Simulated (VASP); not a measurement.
# ZnIr (P-6m2) in VASP: further runs

The runs below take ZnIr through single point, with PBEsol.

Everything below comes from runs of VASP 6.6.1. Logs are shortened: lines on timing, memory, paths and dates and some standing lists are left out, and cuts for length are marked.

## (1) The cell of the first run

It takes space group P-6m2 (No. 187, hexagonal). Conventional cell: a = 2.777 Å, b = 2.777 Å, c = 4.164 Å, α = 90.00°, β = 90.00°, γ = 120.00°. Zn (site symmetry -6m2) has 6 Ir at 2.63 Å and 6 Zn at 2.78 Å within 3.5 Å. Ir (site symmetry -6m2) has 6 Zn at 2.63 Å and 6 Ir at 2.78 Å within 3.5 Å.

## (2) Single point, PBEsol

Input file INCAR:

```
SYSTEM = ZnIr
PREC     = Accurate       ! precision mode
ENCUT    = 560            ! plane-wave cutoff, eV
EDIFF    = 1E-6           ! SCF threshold, eV
ISMEAR   = 1              ! smearing method
SIGMA    = 0.1            ! smearing width, eV
LREAL    = .FALSE.        ! projectors in reciprocal space
LASPH    = .TRUE.         ! aspherical terms in the spheres
NELM     = 120            ! most SCF steps
ALGO     = Normal         ! electronic algorithm
ISIF     = 2              ! what is computed and relaxed
LWAVE    = .FALSE.        ! write WAVECAR
LCHARG   = .TRUE.         ! write CHGCAR
GGA      = PS             ! functional
LELF     = .TRUE.         ! ELF
LVHAR    = .TRUE.       
NBANDS   = 22             ! bands
GGA_COMPAT= .FALSE.
```

Input file KPOINTS:

```
regular mesh
0
G
  11 11 7
  0 0 0
```

Input file POSCAR:

```
ZnIr
1.0
    2.7771790000      0.0000000000      0.0000000000
   -1.3885900000      2.4051080000      0.0000000000
    0.0000000000      0.0000000000      4.1638620000
Zn Ir
1 1
Direct
    0.6666666667      0.3333333333      0.5000000000
    0.0000000000      0.0000000000      0.0000000000
```

Potentials or basis: VASP PAW PBE potentials, release 64 (Zn, Ir_sv_GW).

Command:

```
$ cat potpaw_PBE.64/Zn/POTCAR potpaw_PBE.64/Ir_sv_GW/POTCAR > POTCAR
$ mpirun -np 1 vasp_std > vasp.out
```

OUTCAR:

```text
SYSTEM = ZnIr
   PREC = Accurate
   ENCUT = 560
   EDIFF = 1E-6
   ISMEAR = 1
   LREAL = .FALSE.
   LASPH = .TRUE.
   NELM = 120
   ISIF = 2
   GGA = PS

 ion  position               nearest neighbor table
   1  0.667  0.333  0.500-   2 2.63   2 2.63   2 2.63   2 2.63   2 2.63   2 2.63
   2  0.000  0.000  0.000-   1 2.63   1 2.63   1 2.63   1 2.63   1 2.63   1 2.63

  LATTYP: Found a hexagonal cell.
 ALAT       =     2.7771790000
 C/A-ratio  =     1.4993135120

  Lattice vectors:

 A1 = (   2.7771790000,   0.0000000000,   0.0000000000)
 A2 = (  -1.3885900000,   2.4051080000,   0.0000000000)
 A3 = (   0.0000000000,   0.0000000000,   4.1638620000)

Analysis of symmetry for initial positions (statically):
=====================================================================
 Subroutine PRICEL returns:
 Original cell was already a primitive cell.

 Routine SETGRP: Setting up the symmetry group for a
 hexagonal supercell.

 Subroutine GETGRP returns: Found 12 space group operations
 (whereof 12 operations were pure point group operations)
 out of a pool of 24 trial point group operations.

The static configuration has the point symmetry D_3h.

Analysis of symmetry for dynamics (positions and initial velocities):
=====================================================================
 Subroutine PRICEL returns:
 Original cell was already a primitive cell.

 Routine SETGRP: Setting up the symmetry group for a
 hexagonal supercell.

 Subroutine GETGRP returns: Found 12 space group operations
 (whereof 12 operations were pure point group operations)
 out of a pool of 24 trial point group operations.

The dynamic configuration has the point symmetry D_3h.

 Subroutine INISYM returns: Found 12 space group operations
 (whereof 12 operations are pure point group operations),
 and found     1 'primitive' translations

----------------------------------------------------------------------------------------

                                     Primitive cell

  volume of cell :      27.8122

  direct lattice vectors                    reciprocal lattice vectors
     2.777179000  0.000000000  0.000000000     0.360077618  0.207890947  0.000000000
    -1.388590000  2.405108000  0.000000000     0.000000000  0.415781745  0.000000000
     0.000000000  0.000000000  4.163862000     0.000000000  0.000000000  0.240161658

  length of vectors
     2.777179000  2.777179627  4.163862000     0.415781838  0.415781745  0.240161658

  position of ions in fractional coordinates (direct lattice)
     0.666666667  0.333333333  0.500000000
     0.000000000  0.000000000  0.000000000

  ion indices of the primitive-cell ions
   primitive index   ion index
                 1           1
                 2           2

----------------------------------------------------------------------------------------

 KPOINTS: regular mesh

Automatic generation of k-mesh.
 Grid dimensions read from file:
 generate k-points for:   11   11    7

 Generating k-lattice:

  Cartesian coordinates                     Fractional coordinates (reciprocal lattice)
     0.032734329  0.018899177  0.000000000     0.090909091  0.000000000  0.000000000
     0.000000000  0.037798340  0.000000000     0.000000000  0.090909091  0.000000000
     0.000000000  0.000000000  0.034308808     0.000000000  0.000000000  0.142857143

  Length of vectors
     0.037798349  0.037798340  0.034308808

  Shift w.r.t. Gamma in fractional coordinates (k-lattice)
     0.000000000  0.000000000  0.000000000

 Subroutine IBZKPT returns following result:
 ===========================================

 Found     64 irreducible k-points:

 Following reciprocal coordinates:
            Coordinates               Weight
  0.000000  0.000000  0.000000      1.000000
  0.090909 -0.000000  0.000000      6.000000
  0.181818 -0.000000  0.000000      6.000000
  0.272727  0.000000  0.000000      6.000000
  0.363636  0.000000  0.000000      6.000000
  0.454545 -0.000000  0.000000      6.000000
[... 16 lines left out ...]
  0.090909  0.090909  0.142857     12.000000
  0.181818  0.090909  0.142857     24.000000
 [... further k-points ...]
   k-points           NKPTS =     64   k-points in BZ     NKDIM =     64   number of bands    NBANDS=     22
   number of dos      NEDOS =    301   number of ions     NIONS =      2
   total plane-waves  NPLWV =  18432
   dimension x,y,z NGX =    24 NGY =   24 NGZ =   32
   dimension x,y,z NGXF=    48 NGYF=   48 NGZF=   64
   ions per type =               1   1
   NGX,Y,Z   is equivalent  to a cutoff of  14.37, 14.37, 12.78 a.u.
   NGXF,Y,Z  is equivalent  to a cutoff of  28.73, 28.73, 25.55 a.u.
 SYSTEM =  ZnIr
   PREC   = accura    normal or accurate (medium, high low for compatibility)
   ISTART =      0    job   : 0-new  1-cont  2-samecut
   ICHARG =      2    charge: 1-file 2-atom 10-const
   ISPIN  =      1    spin polarized calculation?
   LNONCOLLINEAR =      F non collinear calculations
   LSORBIT =      F    spin-orbit coupling
   LASPH  =      T    aspherical Exc in radial PAW
   ENCUT  =  560.0 eV  41.16 Ry    6.42 a.u.   5.36  5.36  8.03*2*pi/ulx,y,z
   NELM   =    120;   NELMIN=  2; NELMDL= -5     # of ELM steps
   EDIFF  = 0.1E-05   stopping-criterion for ELM
   LREAL  =      F    real-space projection
   EDIFFG = 0.1E-04   stopping-criterion for IOM
   NSW    =      0    number of steps for IOM
   IBRION =     -1    ionic relax: 0-MD 1-quasi-New 2-CG
   NFREE  =      0    steps in history (QN), initial steepest desc. (CG)
   ISIF   =      2    stress and relaxation
   ISYM   =      2    0-nonsym 1-usesym 2-fastsym
   POTIM  = 0.5000    time-step for ionic-motion
   TEBEG  =    0.0;   TEEND  =   0.0 temperature during run
   PSTRESS=    0.0 pullay stress
   NELECT =      29.0000    total number of electrons
   NUPDOWN=      -1.0000    fix difference up-down
   EMIN   =  10.00;   EMAX   =-10.00  energy-range for DOS
   EFERMI =   0.00;   METHOD = LEGACY
   ISMEAR =     1;   SIGMA  =   0.10  broadening in eV -4-tet -1-fermi 0-gaus
   EFERMI_NEDOS =   21; number of points for ismear=-14 and -15
   IALGO  =     38    algorithm
   IMIX   =      4    mixing-type and parameters
     AMIX     =   0.40;   BMIX     =  1.00
     AMIX_MAG =   1.60;   BMIX_MAG =  1.00
  volume/ion in A,a.u.               =      13.91        93.84
  Fermi-wavevector in a.u.,A,eV,Ry     =   1.660081  3.137098 37.495866  2.755868
  Thomas-Fermi vector in A             =   2.747379
   LORBIT       =      0    0 simple, 1 ext, 2 COOP (PROOUT), +10 PAW based schemes
   GGA     = PS    functional components
   LHFCALC =     F    Hartree Fock is set to
   AEXX    =    0.0000 exact exchange contribution
   IVDW    =     0    specifies the selected vdW correction
   LEPSILON=     F    determine dielectric tensor
   LRPA    =     F    only Hartree local field effects (RPA)
 non-spin polarized calculation
 Methfessel and Paxton  Order N= 1 SIGMA  =   0.10
  energy-cutoff  :      560.00
  volume of cell :       27.81
 maximum number of plane-waves:       869
 NGX is ok and might be reduce to    24
   NGX = 11   NGY = 11   NGZ = 17

 number of electron      28.9999992 magnetization

 Free energy of the ion-electron system (eV)
  ---------------------------------------------------
  ext. energy  EPLUGINS =         0.00000000
  ---------------------------------------------------
  free energy    TOTEN  =       -12.31054485 eV

  energy without entropy =      -12.31195106  energy(sigma->0) =      -12.31101359

 E-fermi :   7.6813     XC(G=0): -13.5167

 val. band max:        7.5642871480   @ k =   0.0909  -0.0000   0.2857
 cond. band min:       7.7219337999   @ k =   0.4545   0.0909   0.4286
 fundamental gap:      0.1576466519
 Fermi energy:         7.6813139813

 k-point     1 :       0.0000    0.0000    0.0000
  band No.  band energies     occupation
      1     -84.4596      2.00000
      2     -41.1298      2.00000
      3     -41.1298      2.00000
      4     -41.0436      2.00000
      5      -2.9460      2.00000
      6      -0.2414      2.00000
[... 14 lines left out ...]
     21      27.0754      0.00000
     22      27.0754      0.00000

 k-point     2 :       0.0909   -0.0000    0.0000
  band No.  band energies     occupation
      1     -84.4566      2.00000
      2     -41.1682      2.00000
      3     -41.1386      2.00000
      4     -41.0381      2.00000
      5      -2.6851      2.00000
      6      -0.1506      2.00000
[... 14 lines left out ...]
     21      26.6846      0.00000
     22      27.2691      0.00000

 k-point     3 :       0.1818   -0.0000    0.0000
  band No.  band energies     occupation
      1     -84.4495      2.00000
      2     -41.2712      2.00000
      3     -41.1635      2.00000
      4     -41.0240      2.00000
      5      -1.9491      2.00000
      6       0.0301      2.00000
[... 14 lines left out ...]
     21      24.9153      0.00000
     22      26.8446      0.00000

 k-point     4 :       0.2727    0.0000    0.0000
  band No.  band energies     occupation
      1     -84.4403      2.00000
      2     -41.4043      2.00000
      3     -41.1962      2.00000
      4     -41.0057      2.00000
      5      -0.9269      2.00000
      6       0.0796      2.00000
[... 14 lines left out ...]
     21      23.9336      0.00000
     22      25.6001      0.00000

 k-point     5 :       0.3636    0.0000    0.0000
  band No.  band energies     occupation
      1     -84.4320      2.00000
      2     -41.5250      2.00000
      3     -41.2262      2.00000
      4     -40.9888      2.00000
      5      -0.2507      2.00000
      6       0.0834      2.00000
[... 417 lines left out ...]
 k-point    22 :       0.4545   -0.0000    0.1429
  band No.  band energies     occupation
      1     -84.4275      2.00000
      2     -41.5963      2.00000
      3     -41.2442      2.00000
      4     -40.9794      2.00000
      5      -0.2371      2.00000
      6      -0.0171      2.00000
[... 14 lines left out ...]
     21      21.5542      0.00000
     22      22.8825      0.00000

 k-point    23 :       0.0909    0.0909    0.1429
  band No.  band energies     occupation
      1     -84.4518      2.00000
      2     -41.2367      2.00000
      3     -41.1583      2.00000
      4     -41.0291      2.00000
      5      -1.9782      2.00000
      6       0.0257      2.00000
[... 14 lines left out ...]
     21      25.2911      0.00000
     22      26.5738      0.00000

 k-point    24 :       0.1818    0.0909    0.1429
  band No.  band energies     occupation
      1     -84.4438      2.00000
      2     -41.3490      2.00000
      3     -41.1932      2.00000
      4     -41.0129      2.00000
      5      -1.1134      2.00000
      6       0.1678      2.00000
[... 14 lines left out ...]
     21      25.0590      0.00000
     22      26.4187      0.00000

 [... further k-points ...]

------------------------ aborting loop because EDIFF is reached ----------------------------------------

  FORCE on cell =-STRESS in cart. coord.  units (eV):
  Direction    XX          YY          ZZ          XY          YZ          ZX
  --------------------------------------------------------------------------------------
  -------------------------------------------------------------------------------------
  Total       -1.0000442     -1.0000446     -0.3184256      0.0000002      0.0000000      0.0000000
  in kB      -57.6096190    -57.6096399    -18.3435651      0.0000120      0.0000000      0.0000000
  external PRESSURE =     -44.5209413 kB  Pullay stress =       0.0000000 kB

 VOLUME and BASIS-vectors are now :
 -----------------------------------------------------------------------------
  energy-cutoff  :      560.00
  volume of cell :       27.81
      direct lattice vectors                 reciprocal lattice vectors
     2.777179000  0.000000000  0.000000000     0.360077618  0.207890947  0.000000000
    -1.388590000  2.405108000  0.000000000     0.000000000  0.415781745  0.000000000
     0.000000000  0.000000000  4.163862000     0.000000000  0.000000000  0.240161658

 POSITION                                       TOTAL-FORCE (eV/Angst)
 -----------------------------------------------------------------------------------
      1.38859      0.80170      2.08193         0.000000      0.000000      0.000000
      0.00000      0.00000      0.00000        -0.000000     -0.000000      0.000000
 -----------------------------------------------------------------------------------
    total drift:                                0.000004      0.000003      0.000000

  FREE ENERGIE OF THE ION-ELECTRON SYSTEM (eV)
  ---------------------------------------------------
  free  energy   TOTEN  =       -12.3105448498 eV

  energy  without entropy=      -12.3119510582  energy(sigma->0) =      -12.31101359
```

Wall time 20 s (1 thread of AMD EPYC 9R45 (Zen 5), shared host); peak memory 0.16 GiB.

What came out:

| Property | Result |
| --- | --- |
| Free energy | -12.3105 eV |
| Pressure | -4.5 GPa |
| Band gap on the k mesh | zero (an odd number of electrons rules out a gap without spin polarisation) |

Stress tensor (GPa, compression positive):
```
-5.76  0.00  0.00
 0.00 -5.76  0.00
 0.00  0.00 -1.83
```

Caveat: the cell stands under tension; the PAW data sets were made with another functional, which shifts forces and pressure a little; spin-orbit coupling is left out, which moves the levels of the heavy elements.

## (3) Single point, PBEsol

Input file INCAR:

```
SYSTEM = ZnIr
PREC = Accurate
ENCUT = 560
EDIFF = 1E-6
ISMEAR = 1
SIGMA = 0.05
LREAL = .False.
LASPH = .True.
NELM = 120
ALGO = Normal
ISIF = 2
LWAVE = .False.
LCHARG = .True.
GGA = PS
LELF = .True.
LVHAR = .True.
NBANDS = 22
GGA_COMPAT = .False.
```

Input file KPOINTS:

```
regular mesh
0
Gamma
  11 11 7
  0 0 0
```

POSCAR is that of step 2.

Potentials or basis: VASP PAW PBE potentials, release 64 (Zn, Ir_sv_GW).

Command:

```
$ cat potpaw_PBE.64/Zn/POTCAR potpaw_PBE.64/Ir_sv_GW/POTCAR > POTCAR
$ mpirun -np 1 vasp_std > vasp.out
```

It took 46 s on 1 thread of Intel Xeon Platinum 8259CL at 2.50GHz (Skylake/Cascade Lake), shared host; peak memory 0.19 GiB.

Results (log left out):

| Property | Result |
| --- | --- |
| Free energy | -12.3109 eV |
| Pressure | -4.4 GPa |
| Band gap on the k mesh | zero (an odd number of electrons rules out a gap without spin polarisation) |

Stress tensor (GPa, compression positive):
```
-5.72  0.00  0.00
 0.00 -5.72  0.00
 0.00  0.00 -1.90
```

Levels at points of the mesh, in eV from the Fermi level:
```tsv
k point	band 11	band 12	band 13	band 14	band 15	band 16	band 17	band 18
(0.00, 0.00, 0.00)	-5.06	-2.80	-2.80	-0.82	-0.19	-0.19	5.42	14.32
```

Caveat: the cell stands under tension; the PAW data sets were made with another functional, which shifts forces and pressure a little; spin-orbit coupling is left out, which moves the levels of the heavy elements.

The gap in the log of VASP goes by the Fermi energy; the results here count the filled bands.